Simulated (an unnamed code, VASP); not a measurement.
# Cross-check of SiC (Moissanite 3C) between VASP and the unnamed code

Aim: how closely do two programs agree when they are given the same cell, functional and k mesh? The cell is taken from a series of runs on this material, whose earlier steps may have relaxed, scaled, displaced or heated it; both programs get it as it stands.

Main program and level: unnamed code; plane waves, with VASP 6.6.1 beside it; PBE.

## 1. Starting point

The structure is tetragonal, space group I-4m2 (No. 119). The conventional cell has a = 3.076 Å, b = 3.076 Å, c = 4.511 Å, α = 90.00°, β = 90.00°, γ = 90.00°. C has 4 Si at 1.91 Å nearest. Si has 4 C at 1.91 Å nearest. Farther neighbours are not listed.

Coordinates:

```xyz
2
Lattice="0.0000 2.1748 2.2556 2.1748 0.0000 2.2556 2.1748 2.1748 0.0000" Properties=species:S:1:pos:R:3 pbc="T T T"
C     3.2622    3.2622    3.3833
Si    0.0000    0.0000    0.0000
```

## 2. VASP: zone-centre phonons, PBE, pair 1

Second derivatives magnify differences that forces hide, and they need a tight electronic threshold.

Lines of VASP's logs that name or quote its potential files are left out.

File INCAR:

```
SYSTEM = SiC
PREC = Accurate
ENCUT = 600
EDIFF = 1E-08
NELM = 120
ISMEAR = 0
SIGMA = 0.01
LREAL = .FALSE.
ALGO = Normal
GGA = PE
NBANDS = 10
LORBIT = 11
LWAVE = .FALSE.
LCHARG = .FALSE.
ISIF = 2
IBRION = 8
LEPSILON = .TRUE.
LASPH = .TRUE.
GGA_COMPAT = .FALSE.
EFERMI = MIDGAP
KPAR = 2
```

File POSCAR:

```
SiC
1.0
    0.0000000000      2.1748044602      2.2555520670
    2.1748044602      0.0000000000      2.2555520670
    2.1748044602      2.1748044602      0.0000000000
C Si
1 1
Direct
    0.7500000000      0.7500000000      0.7500000000
    0.0000000000      0.0000000000      0.0000000000
```

File KPOINTS:

```
Automatic mesh
0
Gamma
12 12 12
0 0 0
```

PAW data sets: C and Si (PBE family, release 64).

Command:

```console
mpirun -np 2 vasp_std
```

Numbers of over 12 decimals in the logs are rounded to 6 here.

The program printed:

```text
[banner, memory and clock lines left out]
running    2 mpi-ranks, on    1 nodes
 distrk:  each k-point on    1 cores,    2 groups
 distr:  one band on    1 cores,    1 groups

 POSCAR found type information on POSCAR C Si
 POSCAR found :  2 types and       2 ions
 LDA part: xc-table for (Slater+PW92), standard interpolation
 POSCAR, INCAR and KPOINTS ok, starting setup
 FFT: planning ... GRIDC
 FFT: planning ... GRID_SOFT
 FFT: planning ... GRID
 WAVECAR not read
 entering main loop
       N       E                     dE             d eps       ncg     rms          rms(c)
DAV:   1     0.567076855347E+01    0.56708E+01   -0.43139E+03  3356   0.759E+02
DAV:   2    -0.161364866133E+02   -0.21807E+02   -0.20605E+02  4358   0.117E+02
DAV:   3    -0.168097315555E+02   -0.67324E+00   -0.67201E+00  3826   0.182E+01
DAV:   4    -0.168125965536E+02   -0.28650E-02   -0.28647E-02  3760   0.150E+00
DAV:   5    -0.168126109285E+02   -0.14375E-04   -0.14375E-04  3848   0.973E-02    0.849E+00
DAV:   6    -0.150914710171E+02    0.17211E+01   -0.67048E+00  3400   0.123E+01    0.371E+00
DAV:   7    -0.150502263496E+02    0.41245E-01   -0.33527E-01  3854   0.362E+00    0.172E+00
DAV:   8    -0.150427444682E+02    0.74819E-02   -0.20068E-02  3392   0.102E+00    0.164E-01
DAV:   9    -0.150428800257E+02   -0.13556E-03   -0.15311E-03  4332   0.236E-01    0.110E-01
DAV:  10    -0.150429921864E+02   -0.11216E-03   -0.22535E-04  3634   0.992E-02    0.246E-02
DAV:  11    -0.150429945749E+02   -0.23884E-05   -0.42161E-05  3760   0.357E-02    0.599E-03
DAV:  12    -0.150429949935E+02   -0.41861E-06   -0.16942E-06  3516   0.879E-03    0.999E-04
DAV:  13    -0.150429950404E+02   -0.46942E-07   -0.87112E-08  3656   0.226E-03    0.109E-03
DAV:  14    -0.150429950230E+02    0.17440E-07   -0.58430E-09  2532   0.558E-04    0.320E-04
DAV:  15    -0.150429950244E+02   -0.14173E-08   -0.75516E-10  1698   0.201E-04
   1 F= -.15042995E+02 E0= -.15042995E+02  d E =0.000000E+00
 Linear response reoptimize wavefunctions to high precision
DAV:   1    -0.150429950250E+02   -0.57230E-09   -0.51241E-11  1944   0.605E-05
DAV:   2    -0.150429950250E+02   -0.11369E-12   -0.39544E-12  1670   0.177E-05
 Linear response G [H, r] |phi>, progress :
  Direction:   1
       N       E                     dE             d eps       ncg     rms
RMM:   1    -0.384829688796E+02   -0.38483E+02   -0.19415E+01  8423   0.442E+01
RMM:   2    -0.311386503574E+02    0.73443E+01   -0.24623E+00  5225   0.113E+01
RMM:   3    -0.311334435529E+02    0.52068E-02   -0.37467E-02  5386   0.112E+00
RMM:   4    -0.311322000202E+02    0.12435E-02   -0.17755E-03  5739   0.132E-01
RMM:   5    -0.311320727790E+02    0.12724E-03   -0.17139E-04  5618   0.177E-02
RMM:   6    -0.311320581429E+02    0.14636E-04   -0.17583E-05  5908   0.253E-03
RMM:   7    -0.311320565692E+02    0.15736E-05   -0.10943E-06  5521   0.412E-04
RMM:   8    -0.311320564228E+02    0.14646E-06    0.24630E-07  4747   0.969E-05
RMM:   9    -0.311320564192E+02    0.35776E-08   -0.15405E-07  4020   0.595E-05
RMM:  10    -0.311320564188E+02    0.35224E-09   -0.66253E-07  3535   0.579E-05
RMM:  11    -0.311320564177E+02    0.11053E-08    0.42645E-07  2914   0.584E-05
RMM:  12    -0.311320564190E+02   -0.12325E-08   -0.12354E-06  2189   0.580E-05
 Linear response G [H, r] |phi>, progress :
  Direction:   2
       N       E                     dE             d eps       ncg     rms
RMM:   1    -0.317121701898E+02   -0.31712E+02    0.18385E+01  8334   0.421E+01
RMM:   2    -0.271640524318E+02    0.45481E+01   -0.20046E+00  5181   0.102E+01
RMM:   3    -0.271573947412E+02    0.66577E-02   -0.32669E-02  5355   0.101E+00
RMM:   4    -0.271562239699E+02    0.11708E-02   -0.16752E-03  5679   0.119E-01
RMM:   5    -0.271561003648E+02    0.12361E-03   -0.16664E-04  5623   0.161E-02
RMM:   6    -0.271560861178E+02    0.14247E-04   -0.17796E-05  5893   0.233E-03
RMM:   7    -0.271560845446E+02    0.15733E-05   -0.18167E-06  5432   0.385E-04
RMM:   8    -0.271560843977E+02    0.14690E-06    0.48178E-07  4727   0.925E-05
RMM:   9    -0.271560844058E+02   -0.81457E-08    0.12658E-07  4019   0.570E-05
RMM:  10    -0.271560844051E+02    0.71978E-09    0.53653E-07  3627   0.554E-05
RMM:  11    -0.271560844053E+02   -0.24215E-09    0.96333E-07  2915   0.556E-05
RMM:  12    -0.271560844071E+02   -0.17756E-08   -0.13151E-09  2228   0.560E-05
 Linear response G [H, r] |phi>, progress :
  Direction:   3
       N       E                     dE             d eps       ncg     rms
RMM:   1    -0.346524338767E+02   -0.34652E+02   -0.25459E+00  8264   0.425E+01
RMM:   2    -0.291210661389E+02    0.55314E+01   -0.20468E+00  5158   0.105E+01
RMM:   3    -0.291235588152E+02   -0.24927E-02   -0.23213E-02  5306   0.105E+00
RMM:   4    -0.291233698379E+02    0.18898E-03   -0.29133E-04  5577   0.124E-01
RMM:   5    -0.291233711951E+02   -0.13572E-05   -0.54134E-06  5533   0.168E-02
RMM:   6    -0.291233713508E+02   -0.15568E-06    0.11815E-07  5695   0.243E-03
[...]
RMM:   1    -0.370963998210E+00   -0.37096E+00   -0.15026E+00  7414   0.260E+00
RMM:   2    -0.379737729078E+00   -0.87737E-02   -0.27416E-03  5196   0.376E-01
RMM:   3    -0.379756591192E+00   -0.18862E-04   -0.16377E-05  5254   0.260E-02
RMM:   4    -0.379756720847E+00   -0.12966E-06   -0.14161E-07  5361   0.266E-03
[...]
RMM:   3    -0.373571316284E+00    0.61664E-02   -0.48861E-03  8984   0.426E-01    0.538E-01
RMM:   4    -0.390318933426E+00   -0.16748E-01   -0.63172E-03  9004   0.499E-01    0.870E-02
RMM:   5    -0.394210797218E+00   -0.38919E-02   -0.17520E-04  9023   0.978E-02    0.133E-02
RMM:   6    -0.394421992503E+00   -0.21120E-03   -0.25096E-06  9436   0.122E-02    0.616E-03
RMM:   7    -0.394559609413E+00   -0.13762E-03   -0.76444E-07  9122   0.706E-03    0.561E-04
RMM:   8    -0.394565581590E+00   -0.59722E-05   -0.95018E-09  9759   0.661E-04    0.216E-04
RMM:   9    -0.394564657936E+00    0.92365E-06   -0.23160E-09  9333   0.367E-04    0.316E-05
RMM:  10    -0.394564956069E+00   -0.29813E-06   -0.38754E-11  6105   0.310E-05    0.955E-06
 change of polarisation eV/A/(eV/A) component  3 :     0.233     0.072     0.731
 dielectric tensor                  component  3 :     1.974     0.615     7.198
 Linear response DOF=           4
 Linear response progress:
  Degree of freedom:   1/  4
       N       E                     dE             d eps       ncg     rms          rms(c)
RMM:   1    -0.125541947887E+00   -0.12554E+00    0.62772E-02 21166   0.205E+00
RMM:   2    -0.122878794213E+00    0.26632E-02   -0.23510E-03 14526   0.393E-01    0.187E-01
RMM:   3    -0.123115055315E+00   -0.23626E-03   -0.62409E-04 14394   0.157E-01    0.938E-02
RMM:   4    -0.124187246087E+00   -0.10722E-02   -0.48742E-04 14364   0.134E-01    0.192E-02
RMM:   5    -0.124178276302E+00    0.89698E-05   -0.73833E-06 15375   0.222E-02    0.173E-03
RMM:   6    -0.124183562254E+00   -0.52860E-05   -0.82111E-08 15949   0.227E-03    0.952E-04
RMM:   7    -0.124178590577E+00    0.49717E-05   -0.12548E-08 15635   0.884E-04    0.730E-05
RMM:   8    -0.124179508245E+00   -0.91767E-06   -0.52763E-10 16354   0.126E-04    0.324E-05
RMM:   9    -0.124179450330E+00    0.57915E-07    0.98015E-11 16095   0.567E-05    0.482E-06
RMM:  10    -0.124179433336E+00    0.16995E-07    0.60114E-10 16929   0.769E-06    0.289E-06
RMM:  11    -0.124179444508E+00   -0.11173E-07   -0.28771E-09 14212   0.718E-06    0.216E-07
RMM:  12    -0.124179443508E+00    0.99995E-09    0.10990E-09 10157   0.250E-06    0.655E-08
 first order change of Fermi-energy   0.64558E-04
 force on displaced ion       1 direction 1 : -17.784  -0.000   0.000
 Born effective charge ion    1 direction 1 :  -2.651   0.000   0.000
 Linear response progress:
  Degree of freedom:   2/  4
       N       E                     dE             d eps       ncg     rms          rms(c)
RMM:   1    -0.125030082174E+00   -0.12503E+00    0.72454E-02 12373   0.206E+00
RMM:   2    -0.122669897427E+00    0.23602E-02   -0.23296E-03  8612   0.391E-01    0.192E-01
RMM:   3    -0.122859169891E+00   -0.18927E-03   -0.67341E-04  8437   0.163E-01    0.967E-02
RMM:   4    -0.123933454863E+00   -0.10743E-02   -0.52758E-04  8381   0.139E-01    0.194E-02
RMM:   5    -0.123912255037E+00    0.21200E-04   -0.88762E-06  8973   0.236E-02    0.181E-03
RMM:   6    -0.123918506370E+00   -0.62513E-05   -0.93977E-08  9302   0.244E-03    0.982E-04
RMM:   7    -0.123913327619E+00    0.51788E-05   -0.11223E-08  9148   0.868E-04    0.735E-05
RMM:   8    -0.123914232635E+00   -0.90502E-06   -0.49422E-10  9505   0.125E-04    0.357E-05
RMM:   9    -0.123914178038E+00    0.54598E-07    0.10161E-10  9449   0.557E-05    0.488E-06
RMM:  10    -0.123914158597E+00    0.19441E-07    0.72183E-10  9865   0.797E-06    0.304E-06
RMM:  11    -0.123914173041E+00   -0.14444E-07    0.50279E-10  8350   0.714E-06    0.428E-07
RMM:  12    -0.123914169599E+00    0.34420E-08   -0.11666E-09  6474   0.244E-06    0.131E-07
 first order change of Fermi-energy  -0.12332E+01
 force on displaced ion       1 direction 3 :   0.000   0.000 -17.981
 Born effective charge ion    1 direction 3 :   0.000   0.000  -2.731
 Linear response progress:
  Degree of freedom:   3/  4
       N       E                     dE             d eps       ncg     rms          rms(c)
RMM:   1    -0.159059724961E-01   -0.15906E-01   -0.70814E-03 23255   0.851E-01
RMM:   2    -0.137721200584E-01    0.21339E-02   -0.59982E-04 14620   0.193E-01    0.119E-01
RMM:   3    -0.136642615208E-01    0.10786E-03   -0.37151E-05 14966   0.459E-02    0.690E-02
RMM:   4    -0.136790815050E-01   -0.14820E-04   -0.45083E-05 14896   0.519E-02    0.813E-03
RMM:   5    -0.136557835541E-01    0.23298E-04   -0.18878E-06 15391   0.107E-02    0.176E-03
RMM:   6    -0.136511990630E-01    0.45845E-05   -0.32516E-08 15630   0.148E-03    0.694E-04
RMM:   7    -0.136496061153E-01    0.15929E-05   -0.78137E-09 15716   0.396E-04    0.970E-05
RMM:   8    -0.136496589681E-01   -0.52853E-07   -0.27073E-09 15947   0.996E-05    0.158E-05
RMM:   9    -0.136496844722E-01   -0.25504E-07   -0.79234E-10 16351   0.303E-05    0.984E-06
RMM:  10    -0.136496571955E-01    0.27277E-07    0.31167E-09 16277   0.747E-06    0.721E-07
RMM:  11    -0.136496566866E-01    0.50896E-09    0.24276E-09 12321   0.202E-06    0.237E-07
 first order change of Fermi-energy  -0.94948E-05
 force on displaced ion       2 direction 1 : -17.786   0.000  -0.000
 Born effective charge ion    2 direction 1 :   2.649   0.000   0.000
 Linear response progress:
  Degree of freedom:   4/  4
       N       E                     dE             d eps       ncg     rms          rms(c)
RMM:   1    -0.160506439545E-01   -0.16051E-01   -0.22903E-03 13223   0.873E-01
RMM:   2    -0.141948906093E-01    0.18558E-02   -0.62870E-04  8666   0.195E-01    0.123E-01
RMM:   3    -0.141033905491E-01    0.91500E-04   -0.46943E-05  8805   0.489E-02    0.713E-02
RMM:   4    -0.141493376563E-01   -0.45947E-04   -0.50507E-05  8771   0.529E-02    0.896E-03
RMM:   5    -0.141269503079E-01    0.22387E-04   -0.21797E-06  8971   0.113E-02    0.182E-03
RMM:   6    -0.141227800429E-01    0.41703E-05   -0.35175E-08  9127   0.145E-03    0.760E-04
RMM:   7    -0.141211177533E-01    0.16623E-05   -0.26132E-09  9154   0.418E-04    0.967E-05
RMM:   8    -0.141211795868E-01   -0.61834E-07    0.42903E-10  9330   0.927E-05    0.175E-05
RMM:   9    -0.141212045760E-01   -0.24989E-07    0.23625E-09  9502   0.310E-05    0.101E-05
RMM:  10    -0.141211777545E-01    0.26822E-07    0.48753E-09  9487   0.725E-06    0.988E-07
RMM:  11    -0.141211769853E-01    0.76920E-09    0.42985E-10  7184   0.199E-06    0.257E-07
 first order change of Fermi-energy   0.12340E+01
 force on displaced ion       2 direction 3 :  -0.000  -0.000 -17.980
 Born effective charge ion    2 direction 3 :   0.000   0.000   2.730
 Born effective charges drift removed
 Linear response finished
```

Parts of OUTCAR (step 2):

```text
ion  position               nearest neighbor table
   1  0.750  0.750  0.750-   2 1.91   2 1.91   2 1.91   2 1.91
   2  0.000  0.000  0.000-   1 1.91   1 1.91   1 1.91   1 1.91

  LATTYP: Found a body centered tetragonal cell.
 ALAT       =     3.0756379631
 C/A-ratio  =     1.4667214373

 Subroutine GETGRP returns: Found  8 space group operations
 (whereof  8 operations were pure point group operations)

The static configuration has the point symmetry D_2d.

 Found    163 irreducible k-points:

   k-points           NKPTS =    163   k-points in BZ     NKDIM =    163   number of bands    NBANDS=     10

   dimension x,y,z NGX =    28 NGY =   28 NGZ =   28
   dimension x,y,z NGXF=    56 NGYF=   56 NGZF=   56

   ENCUT  =  600.0 eV  44.10 Ry    6.64 a.u.   6.26  6.26  6.14*2*pi/ulx,y,z

   NELECT =       8.0000    total number of electrons

 k-points in reciprocal lattice and weights: Automatic mesh
   0.00000000  0.00000000  0.00000000       0.001
   0.08333333  0.00000000  0.00000000       0.005
   0.16666667 -0.00000000  0.00000000       0.005
   0.25000000 -0.00000000  0.00000000       0.005
   0.33333333 -0.00000000  0.00000000       0.005
   0.41666667  0.00000000  0.00000000       0.005
   0.50000000 -0.00000000  0.00000000       0.002
   0.08333333  0.08333333  0.00000000       0.001
   0.16666667  0.08333333  0.00000000       0.005
[...]
-0.33333333  0.16666667  0.50000000       0.002
  -0.25000000  0.25000000  0.50000000       0.001

 average (electrostatic) potential at core
       1 -45.2184       2 -80.7988

  Total       -0.0216197     -0.0216197     -1.3567366      0.0000000      0.0000000      0.0000000
  in kB       -1.6234392     -1.6234392   -101.8785701      0.0000000      0.0000000      0.0000000
  external PRESSURE =     -35.0418161 kB  Pullay stress =       0.0000000 kB

  energy-cutoff  :      600.00
  volume of cell :       21.34
      direct lattice vectors                 reciprocal lattice vectors
     0.000000000  2.174804460  2.255552067    -0.229905727  0.229905727  0.221675220
     2.174804460  0.000000000  2.255552067     0.229905727 -0.229905727  0.221675220
     2.174804460  2.174804460  0.000000000     0.229905727  0.229905727 -0.221675220

 POSITION                                       TOTAL-FORCE (eV/Angst)
 -----------------------------------------------------------------------------------
      3.26221      3.26221      3.38333         0.000000      0.000000      0.000000
      0.00000      0.00000      0.00000        -0.000000     -0.000000      0.000000
 -----------------------------------------------------------------------------------
    total drift:                                0.000000      0.000000      0.000000

 MACROSCOPIC STATIC DIELECTRIC TENSOR (including local field effects in DFT)
 ------------------------------------------------------
           7.016898     0.000000    -0.000000
          -0.000000     7.016898    -0.000000
           0.000000     0.000000     7.198215
 ------------------------------------------------------

 PIEZOELECTRIC TENSOR (including local field effects)  for field in x, y, z        (C/m^2)
          XX          YY          ZZ          XY          YZ          ZX
  --------------------------------------------------------------------------------
  x     0.00000     0.00000     0.00000     0.00000     0.98731     0.00000
  y     0.00000     0.00000     0.00000     0.00000     0.00000     0.98731
  z     0.00000     0.00000     0.00000     0.95230     0.00000     0.00000

 BORN EFFECTIVE CHARGES (including local field effects) (in |e|, cummulative output)
 ---------------------------------------------------------------------------------
 ion    1
    1    -2.65012     0.00000     0.00000
    2     0.00000    -2.65012     0.00000
    3     0.00000     0.00000    -2.73062
 ion    2
    1     2.65012     0.00000     0.00000
    2     0.00000     2.65012     0.00000
    3     0.00000     0.00000     2.73062

 Eigenvectors and eigenvalues of the dynamical matrix
 ----------------------------------------------------

   1 f  =   22.854696 THz   143.600292 2PiTHz  762.350610 cm-1    94.519387 meV
             X         Y         Z           dx          dy          dz
      3.262207  3.262207  3.383328     0.000000    0.000000    0.836933
      0.000000  0.000000  0.000000     0.000000    0.000000   -0.547305

   2 f  =   22.730066 THz   142.817219 2PiTHz  758.193404 cm-1    94.003959 meV
             X         Y         Z           dx          dy          dz
      3.262207  3.262207  3.383328     0.836915   -0.000000    0.000000
      0.000000  0.000000  0.000000    -0.547333    0.000000    0.000000

   3 f  =   22.730066 THz   142.817219 2PiTHz  758.193404 cm-1    94.003959 meV
             X         Y         Z           dx          dy          dz
      3.262207  3.262207  3.383328     0.000000    0.836915   -0.000000
      0.000000  0.000000  0.000000     0.000000   -0.547333    0.000000

   4 f/i=    0.000332 THz     0.002089 2PiTHz    0.011089 cm-1     0.001375 meV
             X         Y         Z           dx          dy          dz
      3.262207  3.262207  3.383328     0.000000    0.000000    0.547305
      0.000000  0.000000  0.000000     0.000000    0.000000    0.836933

   5 f/i=    0.000438 THz     0.002754 2PiTHz    0.014618 cm-1     0.001812 meV
             X         Y         Z           dx          dy          dz
      3.262207  3.262207  3.383328    -0.544943   -0.051095    0.000000
      0.000000  0.000000  0.000000    -0.833260   -0.078129    0.000000

   6 f/i=    0.000438 THz     0.002754 2PiTHz    0.014618 cm-1     0.001812 meV
             X         Y         Z           dx          dy          dz
      3.262207  3.262207  3.383328     0.051095   -0.544943    0.000000
      0.000000  0.000000  0.000000     0.078129   -0.833260    0.000000

 MACROSCOPIC STATIC DIELECTRIC TENSOR IONIC CONTRIBUTION
 ------------------------------------------------------
           3.348986    -0.000000     0.000000
          -0.000000     3.348986     0.000000
           0.000000     0.000000     3.516972
 ------------------------------------------------------

 ELASTIC MODULI CONTR FROM IONIC RELAXATION (kBar)
 Direction    XX          YY          ZZ          XY          YZ          ZX
 --------------------------------------------------------------------------------
 XX           0.0000      0.0000      0.0000      0.0000      0.0000      0.0000
 YY           0.0000      0.0000      0.0000      0.0000      0.0000      0.0000
 ZZ           0.0000      0.0000      0.0000      0.0000      0.0000      0.0000
 XY           0.0000      0.0000      0.0000   -170.4067      0.0000      0.0000
 YZ           0.0000      0.0000      0.0000      0.0000   -170.2204      0.0000
 ZX           0.0000      0.0000      0.0000      0.0000      0.0000   -161.8932
 --------------------------------------------------------------------------------

 PIEZOELECTRIC TENSOR IONIC CONTR  for field in x, y, z        (C/m^2)
          XX          YY          ZZ          XY          YZ          ZX
  --------------------------------------------------------------------------------
  x     0.00000     0.00000     0.00000     0.00000    -0.71045     0.00000
  y     0.00000     0.00000     0.00000     0.00000     0.00000    -0.69286
  z     0.00000     0.00000     0.00000    -0.72845     0.00000     0.00000
```

(Part 1 of 2 ends here.)

[Lines on the potential files, build, host, timing and source positions are cut from VASP's logs without a mark.]

[Logs are printed without paths, hosts, clocks, repeated set-up lines and the standing remarks that a program may print on its own settings, such as how far it seeks lower states.]

[Hosts, paths, dates, database ids (printed as entryN), source tags and the programs' standing remarks are cut or masked in the printed files.]

[VASP runs that did not converge can be left out without a line of their own.]
